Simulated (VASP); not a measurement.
Here is a VASP 6.6.1 calculation.

INCAR

```
  PREC = Accurate
  ENCUT = 520
  EDIFF = 1E-6
  ISMEAR = 0
  SIGMA = 0.1
  LREAL = F
  LASPH = T
  NELM = 100
  ALGO = Fast
  ISIF = 2
  LWAVE = F
  LCHARG = F
  GGA = PE
  NBANDS = 12
```

File KPOINTS:

```
regular mesh
0
Gamma
  15 15 15
```

Contents of POSCAR:

```
AsP
1.0
    1.8082855510      1.0440141496      3.4638493461
   -1.8082855510      1.0440141496      3.4638493461
    0.0000000000     -2.0880282993      3.4638493461
P As
1 1
Direct
    0.7975760526      0.7975760526      0.7975760526
    0.2024239474      0.2024239474      0.2024239474
```

Potentials or basis: VASP PAW PBE potentials, release 64 (P, As).

Launch:

```bash
$ cat potpaw_PBE.64/P/POTCAR potpaw_PBE.64/As/POTCAR > POTCAR
$ mpirun -np 1 vasp_std > vasp.out
```

Problem. Predict the band gap on the k mesh.

Solution. None (metal or under the smearing width).

Problem. Estimate the largest force.

Solution. 3.705 eV/Å.

Problem. Predict the pressure.

Solution. 17.5 GPa.

Forces on the atoms (eV/Å):
```
P    0.000  0.000 -3.705
As   0.000  0.000  3.705
```

Caveat: so large a pressure means that the cell lies far from this level's equilibrium, or that cutoff or potentials fall short; forces of over 1 eV/Å show positions far from the minimum, so gaps and moduli don't describe the material at rest.

The PBE single point behind this (2 atoms in its input) took 2.4 min on one MPI rank of Intel Xeon Platinum 8259CL (Skylake/Cascade Lake). The host was shared, so the time is rough.
